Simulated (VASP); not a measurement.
# AlRh (Pm-3m) in VASP: single point with r2SCAN

Aim: the single point of AlRh with r2SCAN.

All numbers are computed with VASP 6.6.1; they aren't measurements. Logs are shortened: lines on timing, memory, paths and dates and some standing lists are left out, and cuts for length are marked.

**1. The cell of the first run**

It takes space group Pm-3m (No. 221, cubic). Conventional cell: a = 2.977 Å, b = 2.977 Å, c = 2.977 Å, α = 90.00°, β = 90.00°, γ = 90.00°. Within 3.4 Å of Al (site symmetry m-3m) lie 8 Rh at 2.58 Å and 6 Al at 2.98 Å. Rh (site symmetry m-3m) has 8 Al at 2.58 Å and 6 Rh at 2.98 Å within 3.4 Å.

**2. Single point, r2SCAN**

File POSCAR:

```
AlRh
1.0
    2.9773224700      0.0000000000      0.0000000000
    0.0000000000      2.9773224700      0.0000000000
    0.0000000000      0.0000000000      2.9773224700
Al Rh
1 1
Direct
    0.0000000000      0.0000000000      0.0000000000
    0.5000000000      0.5000000000      0.5000000000
```

File INCAR.step1:

```
ALGO = Normal
EDIFF = 1E-5
ENCUT = 550
GGA = PE
GGA_COMPAT = F
ISMEAR = 0
LASPH = T
LCHARG = F
LREAL = F
LWAVE = T
NBANDS = 16
NELM = 120
PREC = Accurate
SIGMA = 0.1
```

File INCAR.step2:

```
ALGO = Normal
EDIFF = 1E-6
ENCUT = 550
GGA_COMPAT = F
ISIF = 2
ISMEAR = 0
ISTART = 1
LASPH = T
LCHARG = T
LELF = T
LMIXTAU = T
LREAL = F
LVHAR = T
LWAVE = F
METAGGA = R2SCAN
NBANDS = 16
NELM = 120
PREC = Accurate
SIGMA = 0.1
```

File KPOINTS:

```
k-points
0
Gamma
  6 6 6
```

Potentials or basis: VASP PAW PBE potentials, release 64 (Al, Rh_pv).

Command:

```sh
cat potpaw_PBE.64/Al/POTCAR potpaw_PBE.64/Rh_pv/POTCAR > POTCAR
cp INCAR.step1 INCAR
mpirun -np 1 vasp_std > vasp.out
cp INCAR.step2 INCAR
mpirun -np 1 vasp_std > vasp.out
```

OUTCAR:

```text
EDIFF = 1E-6
   ENCUT = 550
   ISIF = 2
   ISMEAR = 0
   ISTART = 1
   LASPH = T
   LREAL = F
   METAGGA = R2SCAN
   NELM = 120
   PREC = Accurate

 ion  position               nearest neighbor table
   1  0.000  0.000  0.000-   2 2.58   2 2.58   2 2.58   2 2.58   2 2.58   2 2.58   2 2.58   2 2.58

   2  0.500  0.500  0.500-   1 2.58   1 2.58   1 2.58   1 2.58   1 2.58   1 2.58   1 2.58   1 2.58

  LATTYP: Found a simple cubic cell.
 ALAT       =     2.9773224700

  Lattice vectors:

 A1 = (   2.9773224700,   0.0000000000,   0.0000000000)
 A2 = (   0.0000000000,   2.9773224700,   0.0000000000)
 A3 = (   0.0000000000,   0.0000000000,   2.9773224700)

Analysis of symmetry for initial positions (statically):
=====================================================================
 Subroutine PRICEL returns:
 Original cell was already a primitive cell.

 Routine SETGRP: Setting up the symmetry group for a
 simple cubic supercell.

 Subroutine GETGRP returns: Found 48 space group operations
 (whereof 48 operations were pure point group operations)
 out of a pool of 48 trial point group operations.

The static configuration has the point symmetry O_h .

Analysis of symmetry for dynamics (positions and initial velocities):
=====================================================================
 Subroutine PRICEL returns:
 Original cell was already a primitive cell.

 Routine SETGRP: Setting up the symmetry group for a
 simple cubic supercell.

 Subroutine GETGRP returns: Found 48 space group operations
 (whereof 48 operations were pure point group operations)
 out of a pool of 48 trial point group operations.

The dynamic configuration has the point symmetry O_h .

 Subroutine INISYM returns: Found 48 space group operations
 (whereof 48 operations are pure point group operations),
 and found     1 'primitive' translations

----------------------------------------------------------------------------------------

                                     Primitive cell

  volume of cell :      26.3923

  direct lattice vectors                    reciprocal lattice vectors
     2.977322470  0.000000000  0.000000000     0.335872251  0.000000000  0.000000000
     0.000000000  2.977322470  0.000000000     0.000000000  0.335872251  0.000000000
     0.000000000  0.000000000  2.977322470     0.000000000  0.000000000  0.335872251

  length of vectors
     2.977322470  2.977322470  2.977322470     0.335872251  0.335872251  0.335872251

  position of ions in fractional coordinates (direct lattice)
     0.000000000  0.000000000  0.000000000
     0.500000000  0.500000000  0.500000000

  ion indices of the primitive-cell ions
   primitive index   ion index
                 1           1
                 2           2

----------------------------------------------------------------------------------------

 KPOINTS: k-points

Automatic generation of k-mesh.
 Grid dimensions read from file:
 generate k-points for:    6    6    6

 Generating k-lattice:

  Cartesian coordinates                     Fractional coordinates (reciprocal lattice)
     0.055978709  0.000000000  0.000000000     0.166666667  0.000000000  0.000000000
     0.000000000  0.055978709  0.000000000     0.000000000  0.166666667  0.000000000
     0.000000000  0.000000000  0.055978709     0.000000000  0.000000000  0.166666667

  Length of vectors
     0.055978709  0.055978709  0.055978709

  Shift w.r.t. Gamma in fractional coordinates (k-lattice)
     0.000000000  0.000000000  0.000000000

 Subroutine IBZKPT returns following result:
 ===========================================

 Found     20 irreducible k-points:

 Following reciprocal coordinates:
            Coordinates               Weight
  0.000000  0.000000  0.000000      1.000000
  0.166667  0.000000  0.000000      6.000000
  0.333333  0.000000  0.000000      6.000000
  0.500000  0.000000  0.000000      3.000000
  0.166667  0.166667  0.000000     12.000000
  0.333333  0.166667  0.000000     24.000000
[... 12 lines left out ...]
  0.500000  0.500000  0.333333      6.000000
  0.500000  0.500000  0.500000      1.000000
   k-points           NKPTS =     20   k-points in BZ     NKDIM =     20   number of bands    NBANDS=     16
   number of dos      NEDOS =    301   number of ions     NIONS =      2
   total plane-waves  NPLWV =  13824
   dimension x,y,z NGX =    24 NGY =   24 NGZ =   24
   dimension x,y,z NGXF=    48 NGYF=   48 NGZF=   48
   ions per type =               1   1
   NGX,Y,Z   is equivalent  to a cutoff of  13.40, 13.40, 13.40 a.u.
   NGXF,Y,Z  is equivalent  to a cutoff of  26.80, 26.80, 26.80 a.u.
 SYSTEM =  unknown system
   PREC   = accura    normal or accurate (medium, high low for compatibility)
   ISTART =      1    job   : 0-new  1-cont  2-samecut
   ICHARG =      0    charge: 1-file 2-atom 10-const
   ISPIN  =      1    spin polarized calculation?
   LNONCOLLINEAR =      F non collinear calculations
   LSORBIT =      F    spin-orbit coupling
   LASPH  =      T    aspherical Exc in radial PAW
   ENCUT  =  550.0 eV  40.42 Ry    6.36 a.u.   5.69  5.69  5.69*2*pi/ulx,y,z
   NELM   =    120;   NELMIN=  2; NELMDL=  0     # of ELM steps
   EDIFF  = 0.1E-05   stopping-criterion for ELM
   LREAL  =      F    real-space projection
   EDIFFG = 0.1E-04   stopping-criterion for IOM
   NSW    =      0    number of steps for IOM
   IBRION =     -1    ionic relax: 0-MD 1-quasi-New 2-CG
   NFREE  =      0    steps in history (QN), initial steepest desc. (CG)
   ISIF   =      2    stress and relaxation
   ISYM   =      2    0-nonsym 1-usesym 2-fastsym
   POTIM  = 0.5000    time-step for ionic-motion
   TEBEG  =    0.0;   TEEND  =   0.0 temperature during run
   PSTRESS=    0.0 pullay stress
   NELECT =      18.0000    total number of electrons
   NUPDOWN=      -1.0000    fix difference up-down
   EMIN   =  10.00;   EMAX   =-10.00  energy-range for DOS
   EFERMI =   0.00;   METHOD = LEGACY
   ISMEAR =     0;   SIGMA  =   0.10  broadening in eV -4-tet -1-fermi 0-gaus
   EFERMI_NEDOS =   21; number of points for ismear=-14 and -15
   IALGO  =     38    algorithm
   IMIX   =      4    mixing-type and parameters
     AMIX     =   0.40;   BMIX     =  1.00
     AMIX_MAG =   1.60;   BMIX_MAG =  1.00
  volume/ion in A,a.u.               =      13.20        89.05
  Fermi-wavevector in a.u.,A,eV,Ry     =   1.441030  2.723152 28.253429  2.076568
  Thomas-Fermi vector in A             =   2.559708
   LORBIT       =      0    0 simple, 1 ext, 2 COOP (PROOUT), +10 PAW based schemes
   METAGGA = R2SCAN    functional components
   LHFCALC =     F    Hartree Fock is set to
   AEXX    =    0.0000 exact exchange contribution
   IVDW    =     0    specifies the selected vdW correction
   LEPSILON=     F    determine dielectric tensor
   LRPA    =     F    only Hartree local field effects (RPA)
 non-spin polarized calculation
 Gauss-broadening in eV      SIGMA  =   0.10
  energy-cutoff  :      550.00
  volume of cell :       26.39
 maximum number of plane-waves:       804
 NGX is ok and might be reduce to    24
   NGX = 11   NGY = 11   NGZ = 11

 number of electron      17.9999996 magnetization

 Free energy of the ion-electron system (eV)
  ---------------------------------------------------
  ext. energy  EPLUGINS =         0.00000000
  ---------------------------------------------------
  free energy    TOTEN  =       -33.21951898 eV

  energy without entropy =      -33.21749533  energy(sigma->0) =      -33.21850716

 E-fermi :  11.6754     XC(G=0): -13.6886

 val. band max:       11.6075129418   @ k =   0.5000   0.3333   0.0000
 cond. band min:      11.9024119939   @ k =   0.5000   0.1667   0.0000
 fundamental gap:      0.2948990521
 Fermi energy:        11.6754361848

 k-point     1 :       0.0000    0.0000    0.0000
  band No.  band energies     occupation
      1     -36.6319      2.00000
      2     -36.6319      2.00000
      3     -36.6319      2.00000
      4       0.1719      2.00000
      5       6.4022      2.00000
      6       6.4022      2.00000
[... 8 lines left out ...]
     15      26.7419      0.00000
     16      29.5848      0.00000

 k-point     2 :       0.1667    0.0000    0.0000
  band No.  band energies     occupation
      1     -36.6734      2.00000
      2     -36.6284      2.00000
      3     -36.6284      2.00000
      4       0.7218      2.00000
      5       6.5369      2.00000
      6       6.5742      2.00000
[... 8 lines left out ...]
     15      28.5255      0.00000
     16      29.5363      0.00000

 k-point     3 :       0.3333    0.0000    0.0000
  band No.  band energies     occupation
      1     -36.7558      2.00000
      2     -36.6215      2.00000
      3     -36.6215      2.00000
      4       2.2467      2.00000
      5       6.1973      2.00000
      6       6.9517      2.00000
[... 8 lines left out ...]
     15      26.2147      0.00000
     16      26.2147      0.00000

 k-point     4 :       0.5000    0.0000    0.0000
  band No.  band energies     occupation
      1     -36.7966      2.00000
      2     -36.6180      2.00000
      3     -36.6180      2.00000
      4       4.1390      2.00000
      5       4.6456      2.00000
      6       7.1611      2.00000
[... 8 lines left out ...]
     15      23.8129      0.00000
     16      25.0090      0.00000

 k-point     5 :       0.1667    0.1667    0.0000
  band No.  band energies     occupation
      1     -36.6709      2.00000
      2     -36.6682      2.00000
      3     -36.6249      2.00000
      4       1.2484      2.00000
      5       6.6660      2.00000
      6       6.7842      2.00000
[... 8 lines left out ...]
     15      27.4158      0.00000
     16      29.2720      0.00000

 k-point     6 :       0.3333    0.1667    0.0000
  band No.  band energies     occupation
      1     -36.7511      2.00000
      2     -36.6618      2.00000
      3     -36.6179      2.00000
      4       2.6851      2.00000
      5       6.2654      2.00000
      6       7.1836      2.00000
[... 8 lines left out ...]
     15      26.1580      0.00000
     16      26.6613      0.00000

 k-point     7 :       0.5000    0.1667    0.0000
  band No.  band energies     occupation
      1     -36.7916      2.00000
      2     -36.6579      2.00000
      3     -36.6144      2.00000
      4       4.5133      2.00000
      5       4.7165      2.00000
      6       7.4355      2.00000
[... 8 lines left out ...]
     15      23.4273      0.00000
     16      27.6080      0.00000

 k-point     8 :       0.3333    0.3333    0.0000
  band No.  band energies     occupation
      1     -36.7431      2.00000
      2     -36.7405      2.00000
      3     -36.6108      2.00000
      4       3.6663      2.00000
      5       6.1534      2.00000
      6       7.8606      2.00000
[... 8 lines left out ...]
     15      26.1376      0.00000
     16      27.5330      0.00000

 k-point     9 :       0.5000    0.3333    0.0000
  band No.  band energies     occupation
      1     -36.7814      2.00000
      2     -36.7371      2.00000
      3     -36.6073      2.00000
      4       4.2104      2.00000
      5       6.0835      2.00000
      6       8.1652      2.00000
[... 8 lines left out ...]
     15      26.3100      0.00000
     16      27.1600      0.00000
[... 96 lines left out ...]
 k-point    15 :       0.5000    0.3333    0.1667
  band No.  band energies     occupation
      1     -36.7769      2.00000
      2     -36.7329      2.00000
      3     -36.6465      2.00000
      4       4.4340      2.00000
      5       6.3473      2.00000
      6       6.9027      2.00000
[... 8 lines left out ...]
     15      24.4378      0.00000
     16      28.7950      0.00000

 k-point    16 :       0.5000    0.5000    0.1667
  band No.  band energies     occupation
      1     -36.7720      2.00000
      2     -36.7720      2.00000
      3     -36.6427      2.00000
      4       4.3183      2.00000
      5       6.9161      2.00000
      6       6.9161      2.00000
[... 8 lines left out ...]
     15      23.4611      0.00000
     16      29.0329      0.00000

 k-point    17 :       0.3333    0.3333    0.3333
  band No.  band energies     occupation
      1     -36.7306      2.00000
      2     -36.7279      2.00000
      3     -36.7279      2.00000
      4       4.5466      2.00000
      5       6.2488      2.00000
      6       6.2488      2.00000
[... 8 lines left out ...]
     15      20.9313      0.00000
     16      28.7483      0.00000

 k-point    18 :       0.5000    0.3333    0.3333
  band No.  band energies     occupation
      1     -36.7677      2.00000
      2     -36.7252      2.00000
      3     -36.7237      2.00000
      4       4.8686      2.00000
      5       5.8956      2.00000
      6       6.0087      2.00000
[... 8 lines left out ...]
     15      21.8416      0.00000
     16      26.7706      0.00000

 k-point    19 :       0.5000    0.5000    0.3333
  band No.  band energies     occupation
      1     -36.7631      2.00000
      2     -36.7631      2.00000
      3     -36.7203      2.00000
      4       4.9466      2.00000
      5       5.7387      2.00000
      6       5.7387      2.00000
[... 8 lines left out ...]
     15      20.3452      0.00000
     16      24.4691      0.00000

 k-point    20 :       0.5000    0.5000    0.5000
  band No.  band energies     occupation
      1     -36.7587      2.00000
      2     -36.7587      2.00000
      3     -36.7587      2.00000
      4       5.3251      2.00000
      5       5.3251      2.00000
      6       5.3251      2.00000
[... 8 lines left out ...]
     15      18.6166      0.00000
     16      22.4306      0.00000

------------------------ aborting loop because EDIFF is reached ----------------------------------------

  FORCE on cell =-STRESS in cart. coord.  units (eV):
  Direction    XX          YY          ZZ          XY          YZ          ZX
  --------------------------------------------------------------------------------------
  -------------------------------------------------------------------------------------
  Total        0.0606528      0.0606528      0.0606528      0.0000000     -0.0000000      0.0000000
  in kB        3.6819973      3.6819973      3.6819973      0.0000000     -0.0000000      0.0000000
  external PRESSURE =       3.6819973 kB  Pullay stress =       0.0000000 kB

 VOLUME and BASIS-vectors are now :
 -----------------------------------------------------------------------------
  energy-cutoff  :      550.00
  volume of cell :       26.39
      direct lattice vectors                 reciprocal lattice vectors
     2.977322470  0.000000000  0.000000000     0.335872251  0.000000000  0.000000000
     0.000000000  2.977322470  0.000000000     0.000000000  0.335872251  0.000000000
     0.000000000  0.000000000  2.977322470     0.000000000  0.000000000  0.335872251

 POSITION                                       TOTAL-FORCE (eV/Angst)
 -----------------------------------------------------------------------------------
      0.00000      0.00000      0.00000         0.000000      0.000000      0.000000
      1.48866      1.48866      1.48866         0.000000      0.000000      0.000000
 -----------------------------------------------------------------------------------
    total drift:                                0.000000     -0.000000     -0.000000

  FREE ENERGIE OF THE ION-ELECTRON SYSTEM (eV)
  ---------------------------------------------------
  free  energy   TOTEN  =       -33.2195189798 eV

  energy  without entropy=      -33.2174953322  energy(sigma->0) =      -33.21850716
```

Run time: 28 s. Hardware: 1 thread of Intel Xeon Platinum 8259CL at 2.50GHz (Skylake/Cascade Lake), shared host; peak memory 0.14 GiB.

What came out:

- Free energy: -33.2195 eV
- Pressure: 0.4 GPa
- Band gap on the k mesh: zero (band 9 reaches 13.93 eV, above the bottom of band 10 at 11.08 eV)

Caveat: the PAW data sets were made with another functional, which shifts forces and pressure a little.
